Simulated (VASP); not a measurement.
# Ti5Al2C3 (Cm) in VASP: single point with PBEsol

Aim: the single point of Ti5Al2C3 with PBEsol.

Program: VASP 6.6.1. These are calculated values, not measurements. Logs are shortened: lines on timing, memory, paths and dates and some standing lists are left out, and cuts for length are marked.

## Step 1: The cell of the first run

It takes space group Cm (No. 8, monoclinic). The conventional cell has a = 5.275 Å, b = 3.046 Å, c = 16.078 Å, α = 90.00°, β = 91.57°, γ = 90.00°. Ti (site symmetry m) has 6 C at 2.18 Å and 12 Ti at 2.93 to 3.05 Å within 3.1 Å. Within 2.7 Å of Ti (site symmetry m) lie 3 C at 2.06 Å and 1 Al at 2.64 Å. Within 2.9 Å of Ti (site symmetry m) lie 3 C at 2.09 Å and 3 Al at 2.87 Å and 3 Ti at 2.87 Å. Within 2.9 Å of Ti (site symmetry m) lie 3 C at 2.09 Å and 3 Al at 2.87 Å and 3 Ti at 2.87 Å. Ti (site symmetry m) has 3 C at 2.06 Å within 2.7 Å. Al (site symmetry m) has 6 Ti at 2.87 to 2.88 Å and 6 Al at 3.05 Å and 6 C at 3.79 to 3.83 Å within 3.9 Å. Within 3.5 Å of Al (site symmetry m) lie 6 Ti at 2.64 to 3.05 Å and 6 Al at 3.05 Å and 1 C at 3.38 Å. Within 2.7 Å of C (site symmetry m) lie 6 Ti at 2.06 to 2.18 Å.

## Step 2: Single point, PBEsol (the part above a cut slid along it)

File INCAR:

```
ALGO     = Fast           # electronic algorithm
EDIFF    = 1E-6           # SCF threshold, eV
ENCUT    = 520            # plane-wave cutoff, eV
GGA      = PS             # functional
ISIF     = 2              # what is computed and relaxed
ISMEAR   = 0              # smearing method
LASPH    = True           # aspherical terms in the spheres
LCHARG   = False          # write CHGCAR
LREAL    = False          # projectors in reciprocal space
LWAVE    = False          # write WAVECAR
NBANDS   = 50             # bands
NELM     = 100            # most SCF steps
PREC     = Accurate       # precision mode
SIGMA    = 0.15           # smearing width, eV
```

File KPOINTS:

```
k-points
0
Gamma
  15 15 3
```

File POSCAR:

```
Ti5Al2C3
1.0
   -3.0455886532      0.0000000000      0.0000000000
   -1.5227943266     -2.6375571432      0.0000000000
   -0.3808508611     -0.2198843472     16.0723967276
Ti Al C
5 2 3
Direct
    0.4094927600      0.4094927600      0.2172000000
    0.7550082088      0.7550082088      0.0710730648
    0.3619200723      0.3619200723      0.7878439949
    0.0403654477      0.0403654477      0.6465560051
    0.0639773112      0.0639773112      0.3633269352
    0.3854612145      0.3854612145      0.5054632411
    0.0168243055      0.0168243055      0.9289367589
    0.7361837323      0.7361837323      0.2968764613
    0.0828017877      0.0828017877      0.1375235387
   -0.2988572400     -0.2988572400      0.7172000000
```

Potentials or basis: VASP PAW PBE potentials, release 64 (Ti_sv, Al, C).

Launch:

```
$ cat potpaw_PBE.64/Ti_sv/POTCAR potpaw_PBE.64/Al/POTCAR potpaw_PBE.64/C/POTCAR > POTCAR
$ mpirun -np 1 vasp_std > vasp.out
```

OUTCAR:

```text
EDIFF = 1E-6
   ENCUT = 520
   GGA = PS
   ISIF = 2
   ISMEAR = 0
   LASPH = True
   LREAL = False
   NELM = 100
   PREC = Accurate

 ion  position               nearest neighbor table
   1  0.409  0.409  0.217-   9 2.18   8 2.18   9 2.18   8 2.18   9 2.18   8 2.18
   2  0.755  0.755  0.071-   9 2.06   9 2.06   9 2.06   7 2.64   7 3.05   7 3.05
   3  0.362  0.362  0.788-  10 2.09  10 2.09  10 2.09   7 2.87   7 2.87   7 2.87   4 2.87   4 2.87
                             4 2.87
   4  0.040  0.040  0.647-  10 2.09  10 2.09  10 2.09   6 2.87   6 2.87   6 2.87   3 2.87   3 2.87
                             3 2.87
   5  0.064  0.064  0.363-   8 2.06   8 2.06   8 2.06   6 2.88   6 2.88   6 2.88
   6  0.385  0.385  0.505-   4 2.87   4 2.87   4 2.87   5 2.88   5 2.88   5 2.88
   7  0.017  0.017  0.929-   2 2.64   3 2.87   3 2.87   3 2.87   2 3.05   2 3.05
   8  0.736  0.736  0.297-   5 2.06   5 2.06   5 2.06   1 2.18   1 2.18   1 2.18
   9  0.083  0.083  0.138-   2 2.06   2 2.06   2 2.06   1 2.18   1 2.18   1 2.18
  10  0.701  0.701  0.717-   4 2.09   3 2.09   4 2.09   3 2.09   4 2.09   3 2.09

  LATTYP: Found a base centered monoclinic cell.
 ALAT       =     5.2751142863
 B/A-ratio  =     0.5773502692
 C/A-ratio  =     3.0479741569
 COS(beta)  =    -0.0273515005

  Lattice vectors:

 A1 = (   3.0455886532,   0.0000000000,   0.0000000000)
 A2 = (   1.5227943266,   2.6375571432,   0.0000000000)
 A3 = (  -0.3808508611,  -0.2198843472,  16.0723967276)

Analysis of symmetry for initial positions (statically):
=====================================================================
 Subroutine PRICEL returns:
 Original cell was already a primitive cell.

 Routine SETGRP: Setting up the symmetry group for a
 base centered monoclinic supercell.

 Subroutine GETGRP returns: Found  2 space group operations
 (whereof  2 operations were pure point group operations)
 out of a pool of  4 trial point group operations.

The static configuration has the point symmetry C_1h.

Analysis of symmetry for dynamics (positions and initial velocities):
=====================================================================
 Subroutine PRICEL returns:
 Original cell was already a primitive cell.

 Routine SETGRP: Setting up the symmetry group for a
 base centered monoclinic supercell.

 Subroutine GETGRP returns: Found  2 space group operations
 (whereof  2 operations were pure point group operations)
 out of a pool of  4 trial point group operations.

The dynamic configuration has the point symmetry C_1h.

 Subroutine INISYM returns: Found  2 space group operations
 (whereof  2 operations are pure point group operations),
 and found     1 'primitive' translations

----------------------------------------------------------------------------------------

                                     Primitive cell

  volume of cell :     129.1082

  direct lattice vectors                    reciprocal lattice vectors
    -3.045588653  0.000000000  0.000000000    -0.328343750  0.189569353 -0.005186947
    -1.522794327 -2.637557143  0.000000000     0.000000000 -0.379138705 -0.005186947
    -0.380850861 -0.219884347 16.072396728     0.000000000  0.000000000  0.062218474

  length of vectors
     3.045588653  3.045588653 16.078412020     0.379174184  0.379174184  0.062218474

  position of ions in fractional coordinates (direct lattice)
     0.409492760  0.409492760  0.217200000
     0.755008209  0.755008209  0.071073065
     0.361920072  0.361920072  0.787843995
     0.040365448  0.040365448  0.646556005
     0.063977311  0.063977311  0.363326935
     0.385461214  0.385461214  0.505463241
     0.016824306  0.016824306  0.928936759
     0.736183732  0.736183732  0.296876461
     0.082801788  0.082801788  0.137523539
     0.701142760  0.701142760  0.717200000

  ion indices of the primitive-cell ions
   primitive index   ion index
                 1           1
                 2           2
                 3           3
                 4           4
                 5           5
                 6           6
                 7           7
                 8           8
                 9           9
                10          10

----------------------------------------------------------------------------------------

 KPOINTS: k-points

Automatic generation of k-mesh.
 Grid dimensions read from file:
 generate k-points for:   15   15    3

 Generating k-lattice:

  Cartesian coordinates                     Fractional coordinates (reciprocal lattice)
    -0.021889583  0.012637957 -0.000345796     0.066666667  0.000000000  0.000000000
     0.000000000 -0.025275914 -0.000345796     0.000000000  0.066666667  0.000000000
     0.000000000  0.000000000  0.020739491     0.000000000  0.000000000  0.333333333

  Length of vectors
     0.025278279  0.025278279  0.020739491

  Shift w.r.t. Gamma in fractional coordinates (k-lattice)
     0.000000000  0.000000000  0.000000000

 Subroutine IBZKPT returns following result:
 ===========================================

 Found    184 irreducible k-points:

 Following reciprocal coordinates:
            Coordinates               Weight
  0.000000  0.000000  0.000000      1.000000
  0.066667  0.000000  0.000000      4.000000
  0.133333  0.000000  0.000000      4.000000
  0.200000 -0.000000  0.000000      4.000000
  0.266667  0.000000  0.000000      4.000000
  0.333333 -0.000000  0.000000      4.000000
[... 16 lines left out ...]
  0.133333  0.133333  0.000000      2.000000
  0.200000  0.133333  0.000000      4.000000
 [... further k-points ...]
   k-points           NKPTS =    184   k-points in BZ     NKDIM =    184   number of bands    NBANDS=     50
   number of dos      NEDOS =    301   number of ions     NIONS =     10
   total plane-waves  NPLWV =  69120
   dimension x,y,z NGX =    24 NGY =   24 NGZ =  120
   dimension x,y,z NGXF=    48 NGYF=   48 NGZF=  240
   ions per type =               5   2   3
   NGX,Y,Z   is equivalent  to a cutoff of  13.10, 13.10, 12.41 a.u.
   NGXF,Y,Z  is equivalent  to a cutoff of  26.20, 26.20, 24.82 a.u.
 SYSTEM =  unknown system
   PREC   = accura    normal or accurate (medium, high low for compatibility)
   ISTART =      0    job   : 0-new  1-cont  2-samecut
   ICHARG =      2    charge: 1-file 2-atom 10-const
   ISPIN  =      1    spin polarized calculation?
   LNONCOLLINEAR =      F non collinear calculations
   LSORBIT =      F    spin-orbit coupling
   LASPH  =      T    aspherical Exc in radial PAW
   ENCUT  =  520.0 eV  38.22 Ry    6.18 a.u.   5.66  5.66 29.90*2*pi/ulx,y,z
   NELM   =    100;   NELMIN=  2; NELMDL= -5     # of ELM steps
   EDIFF  = 0.1E-05   stopping-criterion for ELM
   LREAL  =      F    real-space projection
   EDIFFG = 0.1E-04   stopping-criterion for IOM
   NSW    =      0    number of steps for IOM
   IBRION =     -1    ionic relax: 0-MD 1-quasi-New 2-CG
   NFREE  =      0    steps in history (QN), initial steepest desc. (CG)
   ISIF   =      2    stress and relaxation
   ISYM   =      2    0-nonsym 1-usesym 2-fastsym
   POTIM  = 0.5000    time-step for ionic-motion
   TEBEG  =    0.0;   TEEND  =   0.0 temperature during run
   PSTRESS=    0.0 pullay stress
   NELECT =      78.0000    total number of electrons
   NUPDOWN=      -1.0000    fix difference up-down
   EMIN   =  10.00;   EMAX   =-10.00  energy-range for DOS
   EFERMI =   0.00;   METHOD = LEGACY
   ISMEAR =     0;   SIGMA  =   0.15  broadening in eV -4-tet -1-fermi 0-gaus
   EFERMI_NEDOS =   21; number of points for ismear=-14 and -15
   IALGO  =     68    algorithm
   IMIX   =      4    mixing-type and parameters
     AMIX     =   0.40;   BMIX     =  1.00
     AMIX_MAG =   1.60;   BMIX_MAG =  1.00
  volume/ion in A,a.u.               =      12.91        87.13
  Fermi-wavevector in a.u.,A,eV,Ry     =   1.383954  2.615295 26.059643  1.915330
  Thomas-Fermi vector in A             =   2.508504
   LORBIT       =      0    0 simple, 1 ext, 2 COOP (PROOUT), +10 PAW based schemes
   GGA     = PS    functional components
   LHFCALC =     F    Hartree Fock is set to
   AEXX    =    0.0000 exact exchange contribution
   IVDW    =     0    specifies the selected vdW correction
   LEPSILON=     F    determine dielectric tensor
   LRPA    =     F    only Hartree local field effects (RPA)
 non-spin polarized calculation
 RMM-DIIS sequential band-by-band and
 Gauss-broadening in eV      SIGMA  =   0.15
  energy-cutoff  :      520.00
  volume of cell :      129.11
 maximum number of plane-waves:      3500
   NGX = 11   NGY = 11   NGZ = 59

 number of electron      77.9999998 magnetization

 Free energy of the ion-electron system (eV)
  ---------------------------------------------------
  ext. energy  EPLUGINS =         0.00000000
  ---------------------------------------------------
  free energy    TOTEN  =       -86.40544898 eV

  energy without entropy =      -86.36258745  energy(sigma->0) =      -86.38401822

 E-fermi :   8.4264     XC(G=0): -11.7878

 val. band max:        8.4259423729   @ k =   0.3333  -0.0000   0.0000
 cond. band min:       8.4264645797   @ k =  -0.3333   0.0000   0.3333
 fundamental gap:      0.0005222068
 Fermi energy:         8.4263986039

 k-point     1 :       0.0000    0.0000    0.0000
  band No.  band energies     occupation
      1     -47.9448      2.00000
      2     -47.8779      2.00000
      3     -47.8340      2.00000
      4     -47.8261      2.00000
      5     -47.7877      2.00000
      6     -24.5955      2.00000
[... 42 lines left out ...]
     49      12.4250      0.00000
     50      13.5158      0.00000

 k-point     2 :       0.0667    0.0000    0.0000
  band No.  band energies     occupation
      1     -47.9420      2.00000
      2     -47.8748      2.00000
      3     -47.8323      2.00000
      4     -47.8238      2.00000
      5     -47.7862      2.00000
      6     -24.5906      2.00000
[... 1158 lines left out ...]
 k-point    24 :       0.2000    0.1333    0.0000
  band No.  band energies     occupation
      1     -47.9268      2.00000
      2     -47.8574      2.00000
      3     -47.8234      2.00000
      4     -47.8114      2.00000
      5     -47.7787      2.00000
      6     -24.5648      2.00000
[... 42 lines left out ...]
     49      11.1353      0.00000
     50      11.4223      0.00000

 [... further k-points ...]

------------------------ aborting loop because EDIFF is reached ----------------------------------------

  FORCE on cell =-STRESS in cart. coord.  units (eV):
  Direction    XX          YY          ZZ          XY          YZ          ZX
  --------------------------------------------------------------------------------------
  -------------------------------------------------------------------------------------
  Total        0.2301285     -0.2145634      1.3854507      0.3851144      0.7320795      1.2679988
  in kB        2.8557957     -2.6626401     17.1928512      4.7791056      9.0847935     15.7353229
  external PRESSURE =       5.7953356 kB  Pullay stress =       0.0000000 kB

 VOLUME and BASIS-vectors are now :
 -----------------------------------------------------------------------------
  energy-cutoff  :      520.00
  volume of cell :      129.11
      direct lattice vectors                 reciprocal lattice vectors
    -3.045588653  0.000000000  0.000000000    -0.328343750  0.189569353 -0.005186947
    -1.522794327 -2.637557143  0.000000000     0.000000000 -0.379138705 -0.005186947
    -0.380850861 -0.219884347 16.072396728     0.000000000  0.000000000  0.062218474

 POSITION                                       TOTAL-FORCE (eV/Angst)
 -----------------------------------------------------------------------------------
     -1.95344     -1.12782      3.49092        -0.001411     -0.000815     -0.059344
     -3.47623     -2.00701      1.14231         0.483536      0.279170      0.422865
     -1.95344     -1.12782     12.66254         0.006015      0.003473     -0.120679
     -0.43065     -0.24863     10.39170        -0.013337     -0.007700     -0.081311
     -0.43065     -0.24863      5.83953        -0.008427     -0.004865     -0.005712
     -1.95344     -1.12782      8.12401         0.001303      0.000752      0.014644
     -0.43065     -0.24863     14.93024        -0.521981     -0.301366     -0.326801
     -3.47623     -2.00701      4.77152         0.006886      0.003976      0.025308
     -0.43065     -0.24863      2.21033         0.044113      0.025468      0.115968
     -3.47623     -2.00701     11.52712         0.003303      0.001907      0.015062
 -----------------------------------------------------------------------------------
    total drift:                               -0.000245     -0.000142      0.000448

  FREE ENERGIE OF THE ION-ELECTRON SYSTEM (eV)
  ---------------------------------------------------
  free  energy   TOTEN  =       -86.4054489828 eV

  energy  without entropy=      -86.3625874518  energy(sigma->0) =      -86.38401822
```

Run time: 2 h. Hardware: 1 thread of Oxide Virtual Turin-like, shared host; peak memory 0.89 GiB.

What came out:

| Item | Value |
| --- | --- |
| Free energy | -86.4054 eV |
| Pressure | 0.6 GPa |
| Largest force | 0.700 eV/Å |
| Band gap on the k mesh | zero (bands 39 and 40 overlap by 1.48 eV) |

Forces on the atoms (eV/Å):
```
Ti  -0.001 -0.001 -0.059
Ti   0.484  0.279  0.423
Ti   0.006  0.003 -0.121
Ti  -0.013 -0.008 -0.081
Ti  -0.008 -0.005 -0.006
Al   0.001  0.001  0.015
Al  -0.522 -0.301 -0.327
C    0.007  0.004  0.025
C    0.044  0.025  0.116
C    0.003  0.002  0.015
```

Stress tensor (GPa, compression positive):
```
 0.29  0.48  1.57
 0.48 -0.27  0.91
 1.57  0.91  1.72
```

Caveat: the cell differs from its parent crystal (the part above a cut slid along it); the PAW data sets were made with another functional, which shifts forces and pressure a little.
